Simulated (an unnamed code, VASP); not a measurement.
# ZnGeP2 in two plane-wave programs, part 2 of 2

One calculation is typed for both programs; each brings its own data sets. How far apart do they land? The cell is taken from a series of runs on this material, whose earlier steps may have relaxed, scaled, displaced or heated it; both programs get it as it stands.

VASP 6.6.1 and the unnamed code.

So far: Set-up; VASP: dielectric response, PBEsol.

### Step 3. The unnamed code: dielectric response, PBEsol

Level of this step: the unnamed code beside VASP: Kohn-Sham DFT, plane waves, PBEsol (unnamed code).

The unnamed code runs on its default PAW (the set named soft_2) files.

The same cell, functional and mesh now go to the unnamed code, which takes its cutoff from its data sets.

input.yaml

```yaml
crystal:
  lattice:
    - [-2.7122534521, 2.7122534521, 5.3546103242]
    - [2.7122534521, -2.7122534521, 5.3546103242]
    - [2.7122534521, 2.7122534521, -5.3546103242]
  atoms:
    - { symbol: Zn, position: [0.0, 0.0, 0.0] }
    - { symbol: Zn, position: [0.75, 0.25, 0.5] }
    - { symbol: Ge, position: [0.5, 0.5, 0.0] }
    - { symbol: Ge, position: [0.25, 0.75, 0.5] }
    - { symbol: P, position: [0.375, 0.3766710659, 0.5016710659] }
    - { symbol: P, position: [0.6233289341, 0.125, 0.9983289341] }
    - { symbol: P, position: [0.875, 0.8733289341, 0.4983289341] }
    - { symbol: P, position: [0.1266710659, 0.625, 0.0016710659] }
kpoints:
  mp_grid: { grid: [6, 6, 6] }
scf:
  occupations: { method: fixed }
hamiltonian:
  xc: pbesol
  pseudopotentials: { kind: paw }
dielectric: {}
```

On the command line:

```
$ dft run input.yaml --threads 8 --pin off --max-ram 16384MiB --backend cpu --events-out ev --progress --plain --runs-dir out
```

Numbers of over 12 decimals in the logs are rounded to 6 here.

Log:

```text
Engine: dft, x86_64-unknown-linux-gnu
Pseudopotentials: kind: paw
Pseudopotential: Zn, paw, valence charge 12, recommended cutoff 420 eV (normal), Zn.paw
Pseudopotential: Ge, paw, valence charge 14, recommended cutoff 420 eV (normal), Ge.paw
Pseudopotential: P, paw, valence charge 5, recommended cutoff 420 eV (normal), P.paw
Functional definition: PBEsol
  exchange = pbesol_x
  correlation = pbesol_c
Crystal: 8 atoms, lattice volume = 157.561 Å³
Basis set: ecut = 420 eV, 3033 PW (Γ), exchange–correlation on 96×96×96 points (8 copies of the dense FFT grid, shifted against one another)
Bands: 44, of which v1, the nominal top of the filled ones, is band 36 counted from 1 (35 counted from 0)
Symmetry: 8 space group operations
k-points: 112 of 216 (irreducible under 1 space group operation, time reversal used)
Non-local potential: Zn, projectors of the file, l = 0: 2, l = 1: 2, l = 2: 3, l = 3: 1
Non-local potential: Ge, projectors of the file, l = 0: 2, l = 1: 2, l = 2: 3, l = 3: 1
Non-local potential: P, projectors of the file, l = 0: 2, l = 1: 2, l = 2: 2
PAW form: soft (Blöchl's): semilocal exchange-correlation on the pseudo side does not see the compensation charge
PAW frozen core: Zn, regenerated for the run's functional, and the local potential with it (the file was generated under x = pbe(κ = 0.804, μ = 0.219515), c = pbe(β = 0.066725))
PAW frozen core: Ge, regenerated for the run's functional, and the local potential with it (the file was generated under x = pbe(κ = 0.804, μ = 0.219515), c = pbe(β = 0.066725))
PAW frozen core: P, regenerated for the run's functional, and the local potential with it (the file was generated under x = pbe(κ = 0.804, μ = 0.219515), c = pbe(β = 0.066725))
PAW one-centre angular grid: Zn, 590 points (default); XC on 64 Gauss nodes
PAW one-centre angular grid: Ge, 590 points (default); XC on 64 Gauss nodes
PAW one-centre angular grid: P, 110 points (default); XC on 64 Gauss nodes
Initial density: superposition of atomic densities (neutral atoms: chi_scale 0, normalization atom), corrected by the library's trained network
Initial wavefunctions: pseudopotential atomic-orbital guess
Functional: x = pbesol(κ = 0.804, μ = 0.123457), c = pbesol(β = 0.046)
SCF iter   1: F=—  HF=-18030.675744 eV  |F-HF|=—  |Δ(HF+E_count)|=         —  Δρ=4.07e-3  dr2=2.97e-2  ethr=1.77e-3  ⟨swp⟩=5.1  Hψ=18806  notcnv=0  defer=603
preconditioner: auto → Resta (q_TF=auto, 2.394 Å⁻¹)  ε∞=4.0  [insulator: Δε(μ)=1.092 eV  Ē_g=14.476 eV  n_scr=36 (ndim 8)  ℏωp=25.1 eV  f_vac=0.005  ε∞_Penn≈4.0]
SCF iter   2: F=—  HF=-18030.664206 eV  |F-HF|=—  |Δ(HF+E_count)|=   1.15e-2  Δρ=1.59e-3  dr2=5.55e-3  ethr=4.13e-5  ⟨swp⟩=2.3  Hψ=8430  notcnv=0  defer=672
SCF iter   3: F=—  HF=-18030.663096 eV  |F-HF|=—  |Δ(HF+E_count)|=   1.11e-3  Δρ=1.34e-3  dr2=2.09e-3  ethr=7.71e-6  ⟨swp⟩=2.9  Hψ=9038  notcnv=0  defer=672
SCF iter   4: F=—  HF=-18030.662399 eV  |F-HF|=—  |Δ(HF+E_count)|=   6.97e-4  Δρ=2.95e-4  dr2=1.64e-4  ethr=2.90e-6  ⟨swp⟩=2.0  Hψ=7262  notcnv=0  defer=671
SCF iter   5: F=—  HF=-18030.662475 eV  |F-HF|=—  |Δ(HF+E_count)|=   7.58e-5  Δρ=1.99e-4  dr2=4.62e-5  ethr=2.28e-7  ⟨swp⟩=2.0  Hψ=8653  notcnv=0  defer=660
SCF iter   6: F=—  HF=-18030.662422 eV  |F-HF|=—  |Δ(HF+E_count)|=   5.23e-5  Δρ=6.74e-5  dr2=4.68e-6  ethr=6.42e-8  ⟨swp⟩=2.0  Hψ=8595  notcnv=0  defer=645
SCF iter   7: F=—  HF=-18030.662472 eV  |F-HF|=—  |Δ(HF+E_count)|=   4.97e-5  Δρ=3.36e-5  dr2=9.19e-7  ethr=6.50e-9  ⟨swp⟩=2.0  Hψ=8687  notcnv=0  defer=635
SCF iter   8: F=—  HF=-18030.662471 eV  |F-HF|=—  |Δ(HF+E_count)|=   6.24e-7  Δρ=1.08e-5  dr2=9.24e-8  ethr=1.28e-9  ⟨swp⟩=2.0  Hψ=8469  notcnv=0  defer=635
SCF iter   9: F=—  HF=-18030.662471 eV  |F-HF|=—  |Δ(HF+E_count)|=   6.20e-8  Δρ=2.14e-6  dr2=3.84e-9  ethr=1.28e-10  ⟨swp⟩=2.0  Hψ=8524  notcnv=0  defer=635
SCF iter  10: F=-18030.662471 eV  HF=-18030.662471 eV  |F-HF|=1.46e-11  |Δ(HF+E_count)|=   1.88e-9  Δρ=1.49e-7  dr2=1.98e-11  ethr=1.00e-12  ⟨swp⟩=11.8  Hψ=28302  notcnv=0
SCF 1 converged in 10 iterations: F = -18030.662471 eV  dr2 = 1.98e-11
  greatest PAW one-centre occupation: 0.998 electrons in one spin orbital (limit 2), on the Ge atom at site 2 (counted from 0), in its partial waves of l = 2
NSCF: frozen V_eff on 4 k-points
DFPT response loops at Γ: preconditioner auto → Resta (q_TF=auto, 2.394 Å⁻¹)  ε∞=7.3 (no band partly filled); β = 1.00, the filter's whole step (`scf.mixing.beta` (0.50) is not read by the response loops at its default; to damp them type it under 1.00, their step now; it binds the ground state too); Broyden in place of MSR1
── the response to a field inside a basis, on 10×10×12 k-points: an SCF that follows is theirs, and a resumed run solves both again ──
Bands: 37, of which v1, the nominal top of the filled ones, is band 36 counted from 1 (35 counted from 0)
k-points: 330
Initial density: handed on by an earlier stage of this run
Initial wavefunctions: pseudopotential atomic-orbital guess (no wavefunctions were taken with the density)
Eigensolver: Dense (330 Hₖ)
SCF iter   1: F=—  HF=-18030.535156 eV  |F-HF|=—  |Δ(HF+E_count)|=         —  Δρ=3.27e-4  dr2=7.63e-5  ethr=1.00e-1
preconditioner: auto → Resta (q_TF=auto, 2.394 Å⁻¹)  ε∞=4.7  [insulator: Δε(μ)=1.141 eV  Ē_g=12.993 eV  n_scr=36 (ndim 8)  ℏωp=25.1 eV  f_vac=0.002  ε∞_Penn≈4.7]
SCF iter   2: F=—  HF=-18030.535163 eV  |F-HF|=—  |Δ(HF+E_count)|=   6.79e-6  Δρ=1.47e-4  dr2=1.85e-5  ethr=1.06e-7
SCF iter   3: F=—  HF=-18030.535167 eV  |F-HF|=—  |Δ(HF+E_count)|=   4.21e-6  Δρ=9.26e-5  dr2=7.24e-6  ethr=2.57e-8
SCF iter   4: F=—  HF=-18030.535169 eV  |F-HF|=—  |Δ(HF+E_count)|=   1.49e-6  Δρ=1.51e-5  dr2=4.88e-7  ethr=1.00e-8
SCF iter   5: F=-18030.535169 eV  HF=-18030.535169 eV  |F-HF|=2.85e-8  |Δ(HF+E_count)|=   8.76e-8  Δρ=5.84e-6  dr2=7.21e-8  ethr=6.78e-10
SCF 1 converged in 5 iterations: F = -18030.535169 eV  dr2 = 7.21e-8
  greatest PAW one-centre occupation: 0.998 electrons in one spin orbital (limit 2), on the Ge atom at site 3 (counted from 0), in its partial waves of l = 2
DFPT response loops at Γ: mixed as the last ones told, above
SCF converged after 10 iterations
Free energy (F): -18030.662471 eV
Harris-Foulkes:  -18030.662471 eV  (|F-HF|=1.46e-11)
Internal energy: -18030.662471 eV  (E = F + TS)
E sigma→0 (E₀):  -18030.662471 eV
Fermi energy:    7.470897 eV
--- Per-component energies (eV) ---
  E_band       = -275.018587
  E_kinetic    = 766.894515
  E_local      = -9224.983950  (includes V_loc(G=0)·N_el)
  E_nonlocal   = 2202.010884
  E_hartree    = 3950.369017
  E_xc         = -667.260114
  E_vxc        = -479.783529  (∫ρ·V_xc dr)
  E_paw        = -9751.105938  (= ΣΔE_a)
  E_vpaw       = -1439.894115  (= ΣTr[D̂ρ^β])
  E_aug_tail   = -0.000098  (compensation charges beyond the density's cutoff)
  E_ewald      = -5310.201754
  E_core_change = 3.614967  (= ΣΔE_core)
  E_smearing   = -0.000000  (= −TS)
  E_closure    = 0.000000  (closes the sum)
  Σ components = -18030.662471   (vs F -18030.662471, Δ=0.00e0)
--- Band table (eV; the first three rows and the last of 112) ---
  k-point 0: bands = [... 32 lower, 4.7986, 7.3982, 7.3982, 7.4709, 8.7139, 8.8531, 8.9721, 10.5623, ... 4 higher]
  k-point 1: bands = [... 32 lower, 5.1280, 5.7899, 6.7283, 7.2891, 9.0101, 9.5155, 10.3455, 10.5833, ... 4 higher]
  k-point 2: bands = [... 32 lower, 5.4279, 5.6258, 6.2092, 6.9739, 9.2912, 9.4274, 10.1800, 11.1058, ... 4 higher]
  k-point 111: bands = [... 32 lower, 5.4989, 5.4989, 6.0534, 6.0534, 8.5947, 8.5947, 8.7958, 8.7958, ... 4 higher]
--- Dielectric response (ions clamped): 3 representative field directions + reference, inside a basis on a mesh of 1200 k-points (Σ response iterations 12) ---
  ε∞ (high-frequency dielectric tensor):
       12.189926     0.000000     0.000000
        0.000000    12.189926     0.000000
        0.000000     0.000000    12.498321
  Born effective charges Z* (e; rows j = field, columns β = displacement):
    site 0:
         1.54953    0.07615   -0.00000
        -0.07615    1.54953    0.00000
        -0.00000    0.00000    1.39984
    site 1:
         1.54953   -0.07615   -0.00000
         0.07615    1.54953    0.00000
        -0.00000    0.00000    1.39984
    site 2:
         2.04639   -0.23707    0.00000
         0.23707    2.04639    0.00000
        -0.00000    0.00000    2.22137
    site 3:
         2.04639    0.23707   -0.00000
        -0.23707    2.04639    0.00000
         0.00000    0.00000    2.22137
    site 4:
        -1.68538    0.00000   -0.00000
        -0.00000   -1.91054    0.09178
         0.00000   -0.03153   -1.81060
    site 5:
        -1.91054   -0.00000   -0.09178
        -0.00000   -1.68538   -0.00000
         0.03153   -0.00000   -1.81060
    site 6:
        -1.68538    0.00000   -0.00000
        -0.00000   -1.91054   -0.09178
        -0.00000    0.03153   -1.81060
    site 7:
        -1.91054    0.00000    0.09178
         0.00000   -1.68538   -0.00000
        -0.03153   -0.00000   -1.81060
  Z* charge neutrality: 1.600e-2 e pre-enforcement
  solved inside a basis spanned on kpoints, on 10×10×12 k-points transformed towards the longest dipole: ε∞ is read to err by 6.3e-2, Z* by 2.1e-2 e (field_mesh: kpoints solves on kpoints); Z* is corrected for what the basis lacks
```

Elapsed: 3.4 min, on 8 threads of Intel Xeon at 2.70GHz, shared host; peak memory 4.5 GiB.

### Step 4. Comparison

Known differences besides the potentials themselves: fixed occupations in the unnamed code, narrow Gaussian smearing in VASP; VASP's response is taken on the typed mesh, the unnamed code refines its own for the field response alone; the cutoff is 420 eV in the unnamed code and 410 eV in VASP; the unnamed code makes its cores anew for this functional, VASP keeps those of its PBE data sets. Total energies have different zeros and are not compared.

The two programs side by side:

```tsv
quantity	unnamed code	VASP	difference
ε∞ xx	12.19	12.33	-1.16 %
ε∞ yy	12.19	12.33	-1.16 %
ε∞ zz	12.50	12.72	-1.74 %
```

### Step 5. Summary of results

| Item | Value |
| --- | --- |
| difference in ε∞ zz (dielectric response, PBEsol) | -1.7 % |

What this shows: The difference in ε∞ zz is -1.7 % (dielectric response, PBEsol), within the 5 % picked in this series as the mark of a large difference. Such differences can come from data sets, numerical settings and the points named under the comparisons, not from the functional's error against experiment.

[Lines on the potential files, build, host, timing and source positions are cut from VASP's logs without a mark.]

[Logs are printed without paths, hosts, clocks, repeated set-up lines and the standing remarks that a program may print on its own settings, such as how far it seeks lower states.]

[Hosts, paths, dates, database ids (printed as entryN), source tags and the programs' standing remarks are cut or masked in the printed files.]

[VASP runs that did not converge can be left out without a line of their own.]
